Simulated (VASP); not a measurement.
# TiPd (P4/mmm) in VASP: a series of runs

TiPd is run at these levels: r2SCAN; tasks: single point.

All numbers are computed with VASP 6.6.1; they aren't measurements. Logs are shortened: lines on timing, memory, paths and dates and some standing lists are left out, and cuts for length are marked.

**1. The cell of the first run**

The structure is tetragonal, space group P4/mmm (No. 123). The conventional cell has a = 2.767 Å, b = 2.767 Å, c = 3.800 Å, α = 90.00°, β = 90.00°, γ = 90.00°. Ti (site symmetry 4/mmm) has 8 Pd at 2.73 Å and 4 Ti at 2.77 Å within 3.6 Å. Within 3.6 Å of Pd (site symmetry 4/mmm) lie 8 Ti at 2.73 Å and 4 Pd at 2.77 Å.

**2. Single point, r2SCAN**

File POSCAR:

```
TiPd
1.0
    2.7669928890      0.0000000000      0.0000000000
    0.0000000000      2.7669928890      0.0000000000
    0.0000000000      0.0000000000      3.8002301520
Ti Pd
1 1
Direct
    0.0000000000      0.0000000000      0.0000000000
    0.5000000000      0.5000000000      0.5000000000
```

File INCAR.step1:

```
ALGO = Normal
EDIFF = 1E-4
ENCUT = 520
GGA = PE
ISMEAR = 1
LASPH = True
LCHARG = False
LREAL = False
LWAVE = True
NBANDS = 18
NELM = 80
PREC = Accurate
SIGMA = 0.1
```

File INCAR.step2:

```
ALGO = Normal
EDIFF = 1E-6
ENCUT = 520
ISIF = 2
ISMEAR = 1
ISTART = 1
LASPH = True
LCHARG = False
LMIXTAU = True
LREAL = False
LWAVE = False
METAGGA = R2SCAN
NBANDS = 18
NELM = 80
PREC = Accurate
SIGMA = 0.1
```

File KPOINTS:

```
k-points
0
Gamma
  10 10 8
```

Potentials or basis: VASP PAW PBE potentials, release 64 (Ti_sv, Pd).

Started as:

```console
cat potpaw_PBE.64/Ti_sv/POTCAR potpaw_PBE.64/Pd/POTCAR > POTCAR
cp INCAR.step1 INCAR
mpirun -np 1 vasp_std > vasp.out
cp INCAR.step2 INCAR
mpirun -np 1 vasp_std > vasp.out
```

OUTCAR:

```text
EDIFF = 1E-6
   ENCUT = 520
   ISIF = 2
   ISMEAR = 1
   ISTART = 1
   LASPH = True
   LREAL = False
   METAGGA = R2SCAN
   NELM = 80
   PREC = Accurate

 ion  position               nearest neighbor table
   1  0.000  0.000  0.000-   2 2.73   2 2.73   2 2.73   2 2.73   2 2.73   2 2.73   2 2.73   2 2.73

   2  0.500  0.500  0.500-   1 2.73   1 2.73   1 2.73   1 2.73   1 2.73   1 2.73   1 2.73   1 2.73

  LATTYP: Found a simple tetragonal cell.
 ALAT       =     2.7669928890
 C/A-ratio  =     1.3734152217

  Lattice vectors:

 A1 = (   2.7669928890,   0.0000000000,   0.0000000000)
 A2 = (   0.0000000000,   2.7669928890,   0.0000000000)
 A3 = (   0.0000000000,   0.0000000000,   3.8002301520)

Analysis of symmetry for initial positions (statically):
=====================================================================
 Subroutine PRICEL returns:
 Original cell was already a primitive cell.

 Routine SETGRP: Setting up the symmetry group for a
 simple tetragonal supercell.

 Subroutine GETGRP returns: Found 16 space group operations
 (whereof 16 operations were pure point group operations)
 out of a pool of 16 trial point group operations.

The static configuration has the point symmetry D_4h.

Analysis of symmetry for dynamics (positions and initial velocities):
=====================================================================
 Subroutine PRICEL returns:
 Original cell was already a primitive cell.

 Routine SETGRP: Setting up the symmetry group for a
 simple tetragonal supercell.

 Subroutine GETGRP returns: Found 16 space group operations
 (whereof 16 operations were pure point group operations)
 out of a pool of 16 trial point group operations.

The dynamic configuration has the point symmetry D_4h.

 Subroutine INISYM returns: Found 16 space group operations
 (whereof 16 operations are pure point group operations),
 and found     1 'primitive' translations

----------------------------------------------------------------------------------------

                                     Primitive cell

  volume of cell :      29.0955

  direct lattice vectors                    reciprocal lattice vectors
     2.766992889  0.000000000  0.000000000     0.361403169  0.000000000  0.000000000
     0.000000000  2.766992889  0.000000000     0.000000000  0.361403169  0.000000000
     0.000000000  0.000000000  3.800230152     0.000000000  0.000000000  0.263141957

  length of vectors
     2.766992889  2.766992889  3.800230152     0.361403169  0.361403169  0.263141957

  position of ions in fractional coordinates (direct lattice)
     0.000000000  0.000000000  0.000000000
     0.500000000  0.500000000  0.500000000

  ion indices of the primitive-cell ions
   primitive index   ion index
                 1           1
                 2           2

----------------------------------------------------------------------------------------

 KPOINTS: k-points

Automatic generation of k-mesh.
 Grid dimensions read from file:
 generate k-points for:   10   10    8

 Generating k-lattice:

  Cartesian coordinates                     Fractional coordinates (reciprocal lattice)
     0.036140317  0.000000000  0.000000000     0.100000000  0.000000000  0.000000000
     0.000000000  0.036140317  0.000000000     0.000000000  0.100000000  0.000000000
     0.000000000  0.000000000  0.032892745     0.000000000  0.000000000  0.125000000

  Length of vectors
     0.036140317  0.036140317  0.032892745

  Shift w.r.t. Gamma in fractional coordinates (k-lattice)
     0.000000000  0.000000000  0.000000000

 Subroutine IBZKPT returns following result:
 ===========================================

 Found    105 irreducible k-points:

 Following reciprocal coordinates:
            Coordinates               Weight
  0.000000  0.000000  0.000000      1.000000
  0.100000  0.000000  0.000000      4.000000
  0.200000  0.000000  0.000000      4.000000
  0.300000  0.000000  0.000000      4.000000
  0.400000  0.000000  0.000000      4.000000
  0.500000  0.000000  0.000000      2.000000
[... 16 lines left out ...]
  0.100000  0.000000  0.125000      8.000000
  0.200000  0.000000  0.125000      8.000000
 [... further k-points ...]
   k-points           NKPTS =    105   k-points in BZ     NKDIM =    105   number of bands    NBANDS=     18
   number of dos      NEDOS =    301   number of ions     NIONS =      2
   total plane-waves  NPLWV =  16128
   dimension x,y,z NGX =    24 NGY =   24 NGZ =   28
   dimension x,y,z NGXF=    48 NGYF=   48 NGZF=   56
   ions per type =               1   1
   NGX,Y,Z   is equivalent  to a cutoff of  14.42, 14.42, 12.25 a.u.
   NGXF,Y,Z  is equivalent  to a cutoff of  28.84, 28.84, 24.50 a.u.
 SYSTEM =  unknown system
   PREC   = accura    normal or accurate (medium, high low for compatibility)
   ISTART =      1    job   : 0-new  1-cont  2-samecut
   ICHARG =      0    charge: 1-file 2-atom 10-const
   ISPIN  =      1    spin polarized calculation?
   LNONCOLLINEAR =      F non collinear calculations
   LSORBIT =      F    spin-orbit coupling
   LASPH  =      T    aspherical Exc in radial PAW
   ENCUT  =  520.0 eV  38.22 Ry    6.18 a.u.   5.14  5.14  7.07*2*pi/ulx,y,z
   NELM   =     80;   NELMIN=  2; NELMDL=  0     # of ELM steps
   EDIFF  = 0.1E-05   stopping-criterion for ELM
   LREAL  =      F    real-space projection
[... 7 lines left out ...]
   TEBEG  =    0.0;   TEEND  =   0.0 temperature during run
   PSTRESS=    0.0 pullay stress
   NELECT =      22.0000    total number of electrons
   NUPDOWN=      -1.0000    fix difference up-down
   EMIN   =  10.00;   EMAX   =-10.00  energy-range for DOS
   EFERMI =   0.00;   METHOD = LEGACY
   ISMEAR =     1;   SIGMA  =   0.10  broadening in eV -4-tet -1-fermi 0-gaus
   EFERMI_NEDOS =   21; number of points for ismear=-14 and -15
   IALGO  =     38    algorithm
   IMIX   =      4    mixing-type and parameters
     AMIX     =   0.40;   BMIX     =  1.00
     AMIX_MAG =   1.60;   BMIX_MAG =  1.00
  volume/ion in A,a.u.               =      14.55        98.17
  Fermi-wavevector in a.u.,A,eV,Ry     =   1.491444  2.818421 30.264886  2.224406
  Thomas-Fermi vector in A             =   2.604099
   LORBIT       =      0    0 simple, 1 ext, 2 COOP (PROOUT), +10 PAW based schemes
   METAGGA = R2SCAN    functional components
   LHFCALC =     F    Hartree Fock is set to
   AEXX    =    0.0000 exact exchange contribution
   IVDW    =     0    specifies the selected vdW correction
   LEPSILON=     F    determine dielectric tensor
   LRPA    =     F    only Hartree local field effects (RPA)
 non-spin polarized calculation
 Methfessel and Paxton  Order N= 1 SIGMA  =   0.10
  energy-cutoff  :      520.00
  volume of cell :       29.10
 maximum number of plane-waves:       802
 NGX is ok and might be reduce to    24
   NGX = 11   NGY = 11   NGZ = 15

 number of electron      22.0000003 magnetization

 Free energy of the ion-electron system (eV)
  ---------------------------------------------------
  ext. energy  EPLUGINS =         0.00000000
  ---------------------------------------------------
  free energy    TOTEN  =       -36.92030821 eV

  energy without entropy =      -36.91964128  energy(sigma->0) =      -36.92008590

 E-fermi :  10.7528     XC(G=0): -13.9178

 val. band max:       10.7414990950   @ k =   0.3000   0.1000   0.0000
 cond. band min:      10.7549039721   @ k =   0.5000   0.1000   0.1250
 fundamental gap:      0.0134048770
 Fermi energy:        10.7527785788

 k-point     1 :       0.0000    0.0000    0.0000
  band No.  band energies     occupation
      1     -48.5704      2.00000
      2     -23.8536      2.00000
      3     -23.4449      2.00000
      4     -23.4449      2.00000
      5       2.8483      2.00000
      6       4.7862      2.00000
[... 10 lines left out ...]
     17      22.9645      0.00000
     18      23.7701      0.00000

 k-point     2 :       0.1000    0.0000    0.0000
  band No.  band energies     occupation
      1     -48.5632      2.00000
      2     -23.8483      2.00000
      3     -23.5032      2.00000
      4     -23.4401      2.00000
      5       3.1031      2.00000
      6       4.9151      2.00000
[... 10 lines left out ...]
     17      22.5632      0.00000
     18      22.9268      0.00000

 k-point     3 :       0.2000    0.0000    0.0000
  band No.  band energies     occupation
      1     -48.5441      2.00000
      2     -23.8342      2.00000
      3     -23.6540      2.00000
      4     -23.4276      2.00000
      5       3.8031      2.00000
      6       5.1916      2.00000
[... 10 lines left out ...]
     17      20.2295      0.00000
     18      22.8479      0.00000

 k-point     4 :       0.3000    0.0000    0.0000
  band No.  band energies     occupation
      1     -48.5203      2.00000
      2     -23.8370      2.00000
      3     -23.8167      2.00000
      4     -23.4120      2.00000
      5       4.7141      2.00000
      6       5.5740      2.00000
[... 375 lines left out ...]
      4     -23.4452      2.00000
      5       3.0495      2.00000
      6       4.8863      2.00000
[... 10 lines left out ...]
     17      23.8222      0.00000
     18      24.2073      0.00000

 k-point    23 :       0.1000    0.0000    0.1250
  band No.  band energies     occupation
      1     -48.5628      2.00000
      2     -23.8540      2.00000
      3     -23.5032      2.00000
      4     -23.4404      2.00000
      5       3.2961      2.00000
      6       5.0076      2.00000
[... 10 lines left out ...]
     17      22.9578      0.00000
     18      23.8278      0.00000

 k-point    24 :       0.2000    0.0000    0.1250
  band No.  band energies     occupation
      1     -48.5438      2.00000
      2     -23.8389      2.00000
      3     -23.6534      2.00000
      4     -23.4277      2.00000
      5       3.9568      2.00000
      6       5.2617      2.00000
[... 10 lines left out ...]
     17      20.6319      0.00000
     18      23.8933      0.00000

 [... further k-points ...]

------------------------ aborting loop because EDIFF is reached ----------------------------------------

  FORCE on cell =-STRESS in cart. coord.  units (eV):
  Direction    XX          YY          ZZ          XY          YZ          ZX
  --------------------------------------------------------------------------------------
  -------------------------------------------------------------------------------------
  Total        1.7429531      1.7429531      2.0568014      0.0000000      0.0000000      0.0000000
  in kB       95.9776938     95.9776938    113.2601042      0.0000000      0.0000000      0.0000000
  external PRESSURE =     101.7384973 kB  Pullay stress =       0.0000000 kB

 VOLUME and BASIS-vectors are now :
 -----------------------------------------------------------------------------
  energy-cutoff  :      520.00
  volume of cell :       29.10
      direct lattice vectors                 reciprocal lattice vectors
     2.766992889  0.000000000  0.000000000     0.361403169  0.000000000  0.000000000
     0.000000000  2.766992889  0.000000000     0.000000000  0.361403169  0.000000000
     0.000000000  0.000000000  3.800230152     0.000000000  0.000000000  0.263141957

 POSITION                                       TOTAL-FORCE (eV/Angst)
 -----------------------------------------------------------------------------------
      0.00000      0.00000      0.00000         0.000000      0.000000      0.000000
      1.38350      1.38350      1.90012         0.000000      0.000000      0.000000
 -----------------------------------------------------------------------------------
    total drift:                                0.000000      0.000000     -0.000000

  FREE ENERGIE OF THE ION-ELECTRON SYSTEM (eV)
  ---------------------------------------------------
  free  energy   TOTEN  =       -36.9203082070 eV

  energy  without entropy=      -36.9196412779  energy(sigma->0) =      -36.92008590
```

It took 3.7 min on 1 thread of Intel Xeon 8259CL, shared host; peak memory 0.2 GiB.

Results:

| Quantity | Value |
| --- | --- |
| Free energy | -36.9203 eV |
| Pressure | 10.2 GPa |
| Band gap on the k mesh | zero (bands 11 and 12 overlap by 3.78 eV) |

Caveat: the cell stands under pressure; the PAW data sets were made with another functional, which shifts forces and pressure a little.

**3. Single point, r2SCAN**

This run uses another cell than the first one, of 15.01 Å³/atom.

File POSCAR:

```
TiPd
1.0
    2.7958178061      0.0000000000      0.0000000000
    0.0000000000      2.7958178061      0.0000000000
    0.0000000000      0.0000000000      3.8398187318
Ti Pd
1 1
Direct
    0.0000000000      0.0000000000      0.0000000000
    0.5000000000      0.5000000000      0.5000000000
```

File INCAR.step1:

```
PREC = Accurate
ENCUT = 520
ISMEAR = 1
SIGMA = 0.1
LREAL = False
LASPH = True
NELM = 60
NBANDS = 18
GGA = PE
ALGO = Normal
EDIFF = 1E-4
LWAVE = True
LCHARG = False
```

File INCAR.step2:

```
PREC = Accurate
ENCUT = 520
EDIFF = 1E-6
ISMEAR = 1
SIGMA = 0.1
LREAL = False
LASPH = True
NELM = 60
ALGO = Normal
ISIF = 2
LWAVE = False
LCHARG = True
METAGGA = R2SCAN
LMIXTAU = True
LELF = True
LVHAR = True
NBANDS = 18
ISTART = 1
```

File KPOINTS:

```
Automatic mesh
0
Gamma
  10 10 8
```

Potentials or basis: VASP PAW PBE potentials, release 64 (Ti_sv, Pd).

Started as:

```console
cat potpaw_PBE.64/Ti_sv/POTCAR potpaw_PBE.64/Pd/POTCAR > POTCAR
cp INCAR.step1 INCAR
mpirun -np 1 vasp_std > vasp.out
cp INCAR.step2 INCAR
mpirun -np 1 vasp_std > vasp.out
```

It took 4.8 min on 1 thread of Intel Xeon 8259CL, shared host; peak memory 0.2 GiB.

The run converged. Its results:

```
Free energy            : -36.9608 eV
Pressure               : 3.9 GPa
Band gap on the k mesh : zero (bands 11 and 12 overlap by 3.60 eV)
```

Stress tensor (GPa, compression positive):
```
3.57 0.00 0.00
0.00 3.57 0.00
0.00 0.00 4.58
```

Levels at points of the mesh, in eV from the Fermi level:
| k point | band 8 | band 9 | band 10 | band 11 | band 12 | band 13 | band 14 | band 15 |
| --- | --- | --- | --- | --- | --- | --- | --- | --- |
| (0.00, 0.00, 0.00) | -3.13 | -3.13 | -2.04 | -0.46 | 0.78 | 2.94 | 2.94 | 3.27 |
| (0.50, 0.00, 0.00) | -3.15 | -2.81 | -2.59 | -0.86 | -0.43 | 1.29 | 1.61 | 2.36 |
| (0.50, 0.50, 0.00) | -5.14 | -0.94 | 0.54 | 2.46 | 2.46 | 2.64 | 2.64 | 2.84 |
| (0.00, 0.00, 0.50) | -2.85 | -2.85 | -2.83 | -1.97 | -1.13 | 1.28 | 1.87 | 1.87 |
| (0.50, 0.00, 0.50) | -3.40 | -3.07 | 0.05 | 0.11 | 0.22 | 0.41 | 2.46 | 2.92 |
| (0.50, 0.50, 0.50) | -2.59 | -2.34 | -1.13 | -1.13 | -0.94 | 2.33 | 4.08 | 8.94 |

Caveat: the cell stands under pressure; the PAW data sets were made with another functional, which shifts forces and pressure a little.
